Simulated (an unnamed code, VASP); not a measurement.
## Li2S: VASP beside the unnamed code

Wanted: the spread between two codes on one cell, functional and k mesh. The cell comes out of the VASP series on this material, whose earlier steps may have relaxed, scaled or displaced it; both programs get it as it stands.

Main program and level: unnamed code; plane waves, with VASP 6.6.1 beside it; relaxation of cell and atoms at PBEsol and relaxation of cell and atoms at PBEsol with D3(BJ).

## (1) Set-up

It takes space group Fm-3m (No. 225, cubic). Conventional cell: a = 5.652 Å, b = 5.652 Å, c = 5.652 Å, α = 90.00°, β = 90.00°, γ = 90.00°. S has 8 Li at 2.45 Å nearest. Li has 4 S at 2.45 Å nearest. Farther neighbours and most contacts between anions are not listed.

Coordinates:

```cif
data_structure
_symmetry_space_group_name_H-M 'Fm-3m'
_symmetry_Int_Tables_number 225
_cell_length_a 5.6524
_cell_length_b 5.6524
_cell_length_c 5.6524
_cell_angle_alpha 90.000
_cell_angle_beta 90.000
_cell_angle_gamma 90.000
_cell_volume 180.59
loop_
_atom_site_label
_atom_site_type_symbol
_atom_site_symmetry_multiplicity
_atom_site_Wyckoff_symbol
_atom_site_fract_x
_atom_site_fract_y
_atom_site_fract_z
_atom_site_occupancy
S1 S 4 a 0.00000 0.00000 0.00000 1
Li1 Li 8 c 0.25000 0.25000 0.75000 1
```

## (2) the unnamed code: relaxation of cell and atoms, PBEsol

The unnamed code runs on its default PAW (the set named soft_2) files.

The relaxed volume is the usual yardstick between codes: its relative difference is about their pressure difference at one cell divided by the bulk modulus.

File input.yaml:

```yaml
crystal:
  lattice:
    - [0.0, 2.8261919172, 2.8261919172]
    - [2.8261919172, 0.0, 2.8261919172]
    - [2.8261919172, 2.8261919172, 0.0]
  atoms:
    - { symbol: S, position: [0.0, 0.0, 0.0] }
    - { symbol: Li, position: [0.75, 0.75, 0.75] }
    - { symbol: Li, position: [0.25, 0.25, 0.25] }
hamiltonian:
  xc: pbesol
  pseudopotentials: { kind: paw }
kpoints:
  mp_grid: { grid: [6, 6, 6] }
scf:
  occupations: { method: gaussian, width: 0.03 }
relax:
  f_tol: 0.01
  max_steps: 60
  cell: { stress_tol: 0.05 }
output:
  forces: true
  stress: true
```

Command:

```bash
dft run input.yaml --threads 4 --pin off --max-ram 9216MiB --backend cpu --events-out ev --progress --plain --runs-dir out
```

Numbers of over 12 decimals in the logs are rounded to 6 here.

Output:

```text
Engine: dft, aarch64-unknown-linux-gnu
Pseudopotentials: kind: paw
Pseudopotential: S, paw, valence charge 6, recommended cutoff 420 eV (normal), S.paw
Pseudopotential: Li, paw, valence charge 3, recommended cutoff 420 eV (normal), Li.paw
Functional definition: PBEsol
  exchange = pbesol_x
  correlation = pbesol_c
Crystal: 3 atoms, lattice volume = 45.148 Å³
Basis set: ecut = 420 eV, 893 PW (Γ), exchange–correlation on 54×54×54 points (8 copies of the dense FFT grid, shifted against one another)
Bands: 10, of which v1, the nominal top of the filled ones, is band 6 counted from 1 (5 counted from 0)
Symmetry: 48 space group operations
Space group: Fm-3m (ITA 225), of the structure as read, at distance tolerance 3.6e-5 Å
k-points: 16 of 216
Non-local potential: S, projectors of the file, l = 0: 2, l = 1: 2, l = 2: 2
Non-local potential: Li, projectors of the file, l = 0: 3, l = 1: 2, l = 2: 1
PAW form: soft (Blöchl's): semilocal exchange-correlation on the pseudo side does not see the compensation charge
PAW frozen core: S, regenerated for the run's functional, and the local potential with it (the file was generated under x = pbe(κ = 0.804, μ = 0.219515), c = pbe(β = 0.066725))
PAW one-centre angular grid: S, 110 points (default); XC on 64 Gauss nodes
PAW one-centre angular grid: Li, 110 points (default); XC on 64 Gauss nodes
Initial density: superposition of atomic densities (neutral atoms: chi_scale 0, normalization atom), corrected by the library's trained network
Initial wavefunctions: pseudopotential atomic-orbital guess
Functional: x = pbesol(κ = 0.804, μ = 0.123457), c = pbesol(β = 0.046)
SCF iter   1: F=—  HF=-1294.964776 eV  |F-HF|=—  |Δ(HF+E_count)|=         —  Δρ=3.14e-3  dr2=6.42e-3  ethr=1.77e-3  ⟨swp⟩=5.0  Hψ=1006  notcnv=0
preconditioner: auto → none  [insulator: Δε(μ)=3.144 eV  Ē_g=10.906 eV  σ=0.030 eV  W_gap=1.00  n_scr=8 (ndim 8)  ℏωp=15.6 eV  f_vac=0.001  D(μ)=0.00/eV (n_scr^D=0)  ε∞_Penn≈3.1]
SCF iter   2: F=—  HF=-1294.961328 eV  |F-HF|=—  |Δ(HF+E_count)|=   3.45e-3  Δρ=1.01e-3  dr2=2.28e-4  ethr=5.35e-5  ⟨swp⟩=2.6  Hψ=404  notcnv=0
SCF iter   3: F=—  HF=-1294.961139 eV  |F-HF|=—  |Δ(HF+E_count)|=   1.89e-4  Δρ=2.87e-4  dr2=2.96e-5  ethr=1.90e-6  ⟨swp⟩=2.0  Hψ=196  notcnv=0
SCF iter   4: F=—  HF=-1294.961078 eV  |F-HF|=—  |Δ(HF+E_count)|=   6.11e-5  Δρ=4.84e-5  dr2=5.80e-7  ethr=2.47e-7  ⟨swp⟩=2.8  Hψ=249  notcnv=0
iter 5 did not close the SCF: its close was put off for the readings that it lacked (scf_convergence_deferred on its scf_iter line)
SCF iter   5: F=-1294.961078 eV  HF=-1294.961078 eV  |F-HF|=2.85e-8  |Δ(HF+E_count)|=   3.07e-7  Δρ=7.23e-6  dr2=3.71e-8  ethr=4.83e-9  ⟨swp⟩=2.6  Hψ=232  notcnv=0
SCF iter   6: F=-1294.961078 eV  HF=-1294.961078 eV  |F-HF|=9.55e-12  |Δ(HF+E_count)|=   1.21e-8  Δρ=4.91e-7  dr2=1.13e-10  ethr=3.09e-10  ⟨swp⟩=2.2  Hψ=529  notcnv=0
SCF 1 converged in 6 iterations: F = -1294.961078 eV  dr2 = 1.13e-10
  greatest PAW one-centre occupation: 1.000 electrons in one spin orbital (limit 2), on the Li atom at site 2 (counted from 0), in its partial waves of l = 0
relax step   1: F+E_penalty+E_count = -1294.96107805 eV  Δ(F+E_penalty+E_count) = +0.000e0 eV  max|allowed force component| = 1.079e-17 eV/Å  Δτ_max = 0.0000 Å  P = +0.060 GPa  Ω = 45.148 Å³  (6 SCF iters, dr2 threshold 1.00e-7 eV, accepted)
[...]
relax step   2: F+E_penalty+E_count = -1294.96108724 eV  Δ(F+E_penalty+E_count) = -9.197e-6 eV  max|allowed force component| = 2.467e-17 eV/Å  Δτ_max = 0.0000 Å  P = +0.024 GPa  Ω = 45.186 Å³  energy of the carried Pulay correction = -9.015e-7 eV  (3 SCF iters, dr2 threshold 8.99e-9 eV, accepted)
[...]
relax step   3: F+E_penalty+E_count = -1294.96108841 eV  Δ(F+E_penalty+E_count) = -1.164e-6 eV  max|allowed force component| = 3.084e-17 eV/Å  Δτ_max = 0.0000 Å  P = +0.024 GPa  Ω = 45.186 Å³  stress off target by 2.39e-2 GPa  SCF on the basis re-selected at this cell (its energy is not comparable with the rows above)  (3 SCF iters)
basis re-selected at this cell: Δ(F+E_penalty+E_count) = -1.164e-6 eV, ΔP = -0.000 GPa vs the last step (what re-selecting the basis moved, of the pressure what is left beyond the Pulay correction that the steps carried, after the strain that the cell walked since its last selection, with what the two solves' SCF thresholds leave and, on support functions, any second-order correction that the steps lacked; it is no m [...]
SCF converged after 3 iterations
Free energy (F): -1294.961088 eV
Harris-Foulkes:  -1294.961088 eV  (|F-HF|=3.16e-11)
Internal energy: -1294.961088 eV  (E = F + TS)
E sigma→0 (E₀):  -1294.961088 eV
Fermi energy:    4.049701 eV
--- Per-component energies (eV) ---
  E_band       = -174.257076
  E_kinetic    = 152.726585
  E_local      = -363.881634  (includes V_loc(G=0)·N_el)
  E_nonlocal   = -37.746709
  E_hartree    = 110.021820
  E_xc         = -118.846797
  E_vxc        = -116.902983  (∫ρ·V_xc dr)
  E_paw        = -623.519875  (= ΣΔE_a)
  E_vpaw       = -28.496014  (= ΣTr[D̂ρ^β])
  E_aug_tail   = 0.000035  (compensation charges beyond the density's cutoff)
  E_ewald      = -413.776463
  E_core_change = 0.061949  (= ΣΔE_core)
  E_smearing   = -0.000000  (= −TS)
  E_closure    = 0.000000  (closes the sum)
  Σ components = -1294.961088   (vs F -1294.961088, Δ=0.00e0)
--- Forces (eV/Å), atoms counted from 1 ---
  atom   1  S      0.00000000    -0.00000000    -0.00000000
  atom   2  Li     0.00000000     0.00000000     0.00000000
  atom   3  Li    -0.00000000     0.00000000    -0.00000000
  max |Σ_I F_I| component: 9.25e-18 eV/Å
--- Stress (GPa, compression-positive) ---
        0.023853      -0.000000      -0.000000
       -0.000000       0.023853      -0.000000
       -0.000000       0.000000       0.023853
  P = ⅓ Tr σ = 0.0239 GPa (0.239 kbar)
--- Relaxed structure (2 steps of the walk, 2 accepted, 1 SCFs on fresh bases) ---
  F+E_penalty+E_count = -1294.96108841 eV   max|allowed force component| = 3.084e-17 eV/Å   (the final SCF, on the basis selected at the relaxed cell)
  cell:  # Å, volume = 45.1862 Å³
    - [0, 2.826997, 2.826997]
    - [2.826997, 0, 2.826997]
    - [2.826997, 2.826997, 0]
  atoms:
    - { symbol: S, position: [0, 0, 0] }
    - { symbol: Li, position: [0.750000, 0.750000, 0.750000] }
    - { symbol: Li, position: [0.25, 0.25, 0.25] }
```

Run time: 0.69 s. Hardware: 4 threads of Arm Neoverse V1, shared host; peak memory 0.29 GiB.

## (3) VASP: relaxation of cell and atoms, PBEsol

The same cell, functional, mesh and smearing now go to VASP, with its own data sets and cutoff.

Lines of VASP's logs that name or quote its potential files are left out.

File INCAR:

```
SYSTEM = Li2S
PREC = Accurate
ENCUT = 650
EDIFF = 1E-06
NELM = 100
ISMEAR = 0
SIGMA = 0.03
LREAL = .FALSE.
ALGO = Normal
GGA = PS
NBANDS = 12
LORBIT = 11
LWAVE = .FALSE.
LCHARG = .FALSE.
KPAR = 4
IBRION = 2
NSW = 50
ISIF = 3
EDIFFG = -0.006
```

File POSCAR:

```
Li2S
1.0
    0.0000000000      2.8261919172      2.8261919172
    2.8261919172      0.0000000000      2.8261919172
    2.8261919172      2.8261919172      0.0000000000
S Li
1 2
Direct
    0.0000000000      0.0000000000      0.0000000000
    0.7500000000      0.7500000000      0.7500000000
    0.2500000000      0.2500000000      0.2500000000
```

File KPOINTS:

```
Automatic mesh
0
Gamma
6 6 6
0 0 0
```

The projector-augmented-wave data sets are S and Li_sv (PBE family, release 64).

Command:

```bash
mpirun -np 4 vasp_std
```

Output:

```text
[banner, memory and clock lines left out]
running    4 mpi-ranks, on    1 nodes
 distrk:  each k-point on    1 cores,    4 groups
 distr:  one band on    1 cores,    1 groups

 POSCAR found type information on POSCAR S Li
 POSCAR found :  2 types and       3 ions
|                                                                             |
|               ----> ADVICE to this user running VASP <----                  |
|                                                                             |
|     You enforced a specific xc type in the INCAR file but a different       |
|     [... a line on the potential file left out ...]
|     I HOPE YOU KNOW WHAT YOU ARE DOING!                                     |
|                                                                             |

 LDA part: xc-table for (Slater+PW92), standard interpolation
 POSCAR, INCAR and KPOINTS ok, starting setup
 FFT: planning ... GRIDC
 FFT: planning ... GRID_SOFT
 FFT: planning ... GRID
 WAVECAR not read
 entering main loop
       N       E                     dE             d eps       ncg     rms          rms(c)
DAV:   1     0.498051193743E+02    0.49805E+02   -0.60861E+03   384   0.112E+03
DAV:   2    -0.508088105037E+01   -0.54886E+02   -0.52180E+02   444   0.221E+02
DAV:   3    -0.124428759355E+02   -0.73620E+01   -0.73233E+01   700   0.548E+01
DAV:   4    -0.126667247628E+02   -0.22385E+00   -0.22373E+00   552   0.122E+01
DAV:   5    -0.126713475078E+02   -0.46227E-02   -0.46221E-02   560   0.145E+00    0.362E+00
DAV:   6    -0.123971081979E+02    0.27424E+00   -0.45998E-01   456   0.287E+00    0.261E+00
DAV:   7    -0.123725251965E+02    0.24583E-01   -0.12172E-01   532   0.169E+00    0.151E+00
DAV:   8    -0.123769816202E+02   -0.44564E-02   -0.24577E-02   516   0.955E-01    0.585E-01
DAV:   9    -0.123766592221E+02    0.32240E-03   -0.76112E-04   536   0.178E-01    0.398E-01
DAV:  10    -0.123766970320E+02   -0.37810E-04   -0.93060E-04   420   0.175E-01    0.221E-01
DAV:  11    -0.123766849638E+02    0.12068E-04   -0.61648E-05   508   0.665E-02    0.837E-02
DAV:  12    -0.123766846289E+02    0.33489E-06   -0.34482E-06   532   0.156E-02
   1 F= -.12376685E+02 E0= -.12376685E+02  d E =-.123767E+02
 curvature:   0.00 expect dE= 0.000E+00 dE for cont linesearch  0.000E+00
 trial: gam= 0.00000 g(F)=  0.844E-46 g(S)=  0.119E-04 ort = 0.000E+00 (trialstep = 0.100E+01)
 search vector abs. value=  0.119E-04
 reached required accuracy - stopping structural energy minimisation
```

OUTCAR, selected parts (step 3):

```text
ion  position               nearest neighbor table
   1  0.000  0.000  0.000-   2 2.45   2 2.45   2 2.45   2 2.45   3 2.45   3 2.45   3 2.45   3 2.45

  LATTYP: Found a face centered cubic cell.
 ALAT       =     5.6523838344

 Subroutine GETGRP returns: Found 48 space group operations
 (whereof 48 operations were pure point group operations)

The static configuration has the point symmetry O_h .

 Found     16 irreducible k-points:

   k-points           NKPTS =     16   k-points in BZ     NKDIM =     16   number of bands    NBANDS=     12

   dimension x,y,z NGX =    36 NGY =   36 NGZ =   36
   dimension x,y,z NGXF=    72 NGYF=   72 NGZF=   72

   ENCUT  =  650.0 eV  47.77 Ry    6.91 a.u.   8.31  8.31  8.31*2*pi/ulx,y,z

   NELECT =      12.0000    total number of electrons

 k-points in reciprocal lattice and weights: Automatic mesh
   0.00000000  0.00000000  0.00000000       0.005
   0.16666667  0.00000000  0.00000000       0.037
   0.33333333  0.00000000  0.00000000       0.037
   0.50000000  0.00000000  0.00000000       0.019
   0.16666667  0.16666667  0.00000000       0.028
   0.33333333  0.16666667  0.00000000       0.111
   0.50000000  0.16666667  0.00000000       0.111
  -0.33333333  0.16666667  0.00000000       0.111
  -0.16666667  0.16666667  0.00000000       0.056
[...]
-0.33333333  0.33333333  0.16666667       0.111
  -0.33333333  0.50000000  0.16666667       0.056

 average (electrostatic) potential at core
       1 -87.7509       2 -61.1894       3 -61.1894

 E-fermi :   1.8264

 k-point     1 :       0.0000    0.0000    0.0000
  band No.  band energies     occupation
    ...
      2     -41.8377      2.00000
      3      -9.5205      2.00000
      4       1.5636      2.00000
      5       1.5636      2.00000
      6       1.5636      2.00000
      7       5.7898      0.00000
      8       7.7211      0.00000
      9       7.7211      0.00000
     10       7.7212      0.00000
     11      12.7593      0.00000
    ...

 k-point     2 :       0.1667    0.0000    0.0000
  band No.  band energies     occupation
    ...
      2     -41.8410      2.00000
      3      -9.4174      2.00000
      4       0.5620      2.00000
      5       1.4089      2.00000
      6       1.4089      2.00000
      7       6.4634      0.00000
      8       8.1043      0.00000
      9       8.1043      0.00000
     10       8.3624      0.00000
     11      11.4778      0.00000
    ...

 k-point     3 :       0.3333    0.0000    0.0000
  band No.  band energies     occupation
    ...
      2     -41.8496      2.00000
      3      -9.1893      2.00000
      4      -0.8566      2.00000
      5       1.1458      2.00000
      6       1.1458      2.00000
      7       7.2930      0.00000
      8       8.2424      0.00000
      9       8.2424      0.00000
     10       9.4893      0.00000
     11      11.9854      0.00000
    ...

  Total       -0.0157178     -0.0157178     -0.0157178      0.0000000      0.0000000      0.0000000
  in kB       -0.5577866     -0.5577866     -0.5577866      0.0000000      0.0000000      0.0000000
  external PRESSURE =      -0.5577866 kB  Pullay stress =       0.0000000 kB

  energy-cutoff  :      650.00
  volume of cell :       45.15
      direct lattice vectors                 reciprocal lattice vectors
     0.000000000  2.826191917  2.826191917    -0.176916506  0.176916506  0.176916506
     2.826191917  0.000000000  2.826191917     0.176916506 -0.176916506  0.176916506
     2.826191917  2.826191917  0.000000000     0.176916506  0.176916506 -0.176916506

 POSITION                                       TOTAL-FORCE (eV/Angst)
 -----------------------------------------------------------------------------------
      0.00000      0.00000      0.00000         0.000000      0.000000      0.000000
      4.23929      4.23929      4.23929         0.000000      0.000000      0.000000
      1.41310      1.41310      1.41310        -0.000000     -0.000000     -0.000000
 -----------------------------------------------------------------------------------
    total drift:                                0.000000      0.000000      0.000000

  FREE ENERGIE OF THE ION-ELECTRON SYSTEM (eV)
  ---------------------------------------------------
  free  energy   TOTEN  =       -12.3766846289 eV

  energy  without entropy=      -12.3766846289  energy(sigma->0) =      -12.37668463

 reached required accuracy - stopping structural energy minimisation

 total charge
# of ion       s       p       d       tot
------------------------------------------
    1        1.297   2.478   0.000   3.775
    2        2.023   0.067   0.000   2.090
    3        2.023   0.067   0.000   2.090
--------------------------------------------------
tot          5.343   2.611   0.000   7.954

[... 3 further parts left out ...]
```

CONTCAR:

```
Li2S
   1.00000000000000
     0.0000000000000000    2.8261919172000001    2.8261919172000001
     2.8261919172000001    0.0000000000000000    2.8261919172000001
     2.8261919172000001    2.8261919172000001    0.0000000000000000
  S               Li
     1     2
Direct
     0.0000000000000000    0.0000000000000000    0.0000000000000000
     0.7500000000000000    0.7500000000000000    0.7500000000000000
     0.2500000000000000    0.2500000000000000    0.2500000000000000
```

## (4) Comparison

Known differences besides the PAW data sets themselves: both relaxations stop at a tolerance, which leaves soft axes loose, and VASP keeps its plane-wave basis; the cutoff is 420 eV in the unnamed code and 650 eV in VASP; the unnamed code makes its cores anew for this functional, VASP keeps those of its PBE data sets; VASP leaves aspherical gradient terms in its spheres out (LASPH is not set), the unnamed code keeps them; the unnamed code adds a Pulay correction to the stress that steers its cell, VASP none. Total energies have different zeros and are not compared.

Both answers:

| quantity | unnamed code | VASP | difference |
| --- | --- | --- | --- |
| volume (Å³) | 45.19 | 45.15 | +0.09 % |
| edge a after relaxation, in the typed setting (Å) | 3.998 | 3.997 | +0.03 % |

The walks stopped with 0.02 GPa left in the unnamed code and -0.06 GPa in VASP; each walk ends within a tolerance, so the volume difference is uncertain by about these residues over the bulk modulus, most in soft cells.

(Continued in part 2 of 2.)

[Lines on the potential files, build, host, timing and source positions are cut from VASP's logs without a mark.]

[Logs are printed without paths, hosts, clocks, repeated set-up lines and the standing remarks that a program may print on its own settings, such as how far it seeks lower states.]

[Hosts, paths, dates, database ids (printed as entryN), source tags and the programs' standing remarks are cut or masked in the printed files.]
